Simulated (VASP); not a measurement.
Set up this calculation in VASP 6.6.1, as the native input.

```yaml
Task: single point
Functional: PBE
Potentials_or_basis: VASP PAW PBE potentials, release 64 (Y_sv, Se)
Cutoff: 520 eV
k_mesh: 6 × 6 × 6
Occupations: gaussian, width 0.1 eV
Spin: no spin polarisation
Dipole_correction: no
Further_INCAR_settings: ALGO = Fast; EDIFF = 1e-06; NBANDS = 16
```

The structure of YSe lies in POSCAR:

```
YSe
1.0
    0.0000000000      2.8783830000      2.8783830000
    2.8783830000      0.0000000000      2.8783830000
    2.8783830000      2.8783830000      0.0000000000
Y Se
1 1
Direct
    0.5000000000      0.5000000000      0.5000000000
    0.0000000000      0.0000000000      0.0000000000
```

The cell comes from a database or a generator and needn't be the stable form of this composition.

These files were run (other wordings do the same):

INCAR

```
SYSTEM = YSe
PREC     = Accurate       ! precision mode
ENCUT    = 520            ! plane-wave cutoff, eV
EDIFF    = 1E-6           ! SCF threshold, eV
ISMEAR   = 0              ! smearing method
SIGMA    = 0.1            ! smearing width, eV
LREAL    = .False.        ! projectors in reciprocal space
LASPH    = .True.         ! aspherical terms in the spheres
NELM     = 100            ! most SCF steps
ALGO     = Fast           ! electronic algorithm
ISIF     = 2              ! what is computed and relaxed
LWAVE    = .False.        ! write WAVECAR
LCHARG   = .True.         ! write CHGCAR
GGA      = PE             ! functional
LELF     = .True.         ! ELF
LVHAR    = .True.       
NBANDS   = 16             ! bands
```

KPOINTS

```
Automatic mesh
0
Gamma
  6 6 6
  0 0 0
```

Potentials or basis: VASP PAW PBE potentials, release 64 (Y_sv, Se).

Run with:

```console
$ cat potpaw_PBE.64/Y_sv/POTCAR potpaw_PBE.64/Se/POTCAR > POTCAR
$ mpirun -np 1 vasp_std > vasp.out
```

It gave:

| Item | Value |
| --- | --- |
| Pressure | 0.5 GPa |
| Band gap on the k mesh | none (metal or under the smearing width) |

Run time: 14 s on 1 thread of Intel(R) Xeon(R) Platinum 8559C (Emerald Rapids) (shared host), peak memory 0.18 GiB.
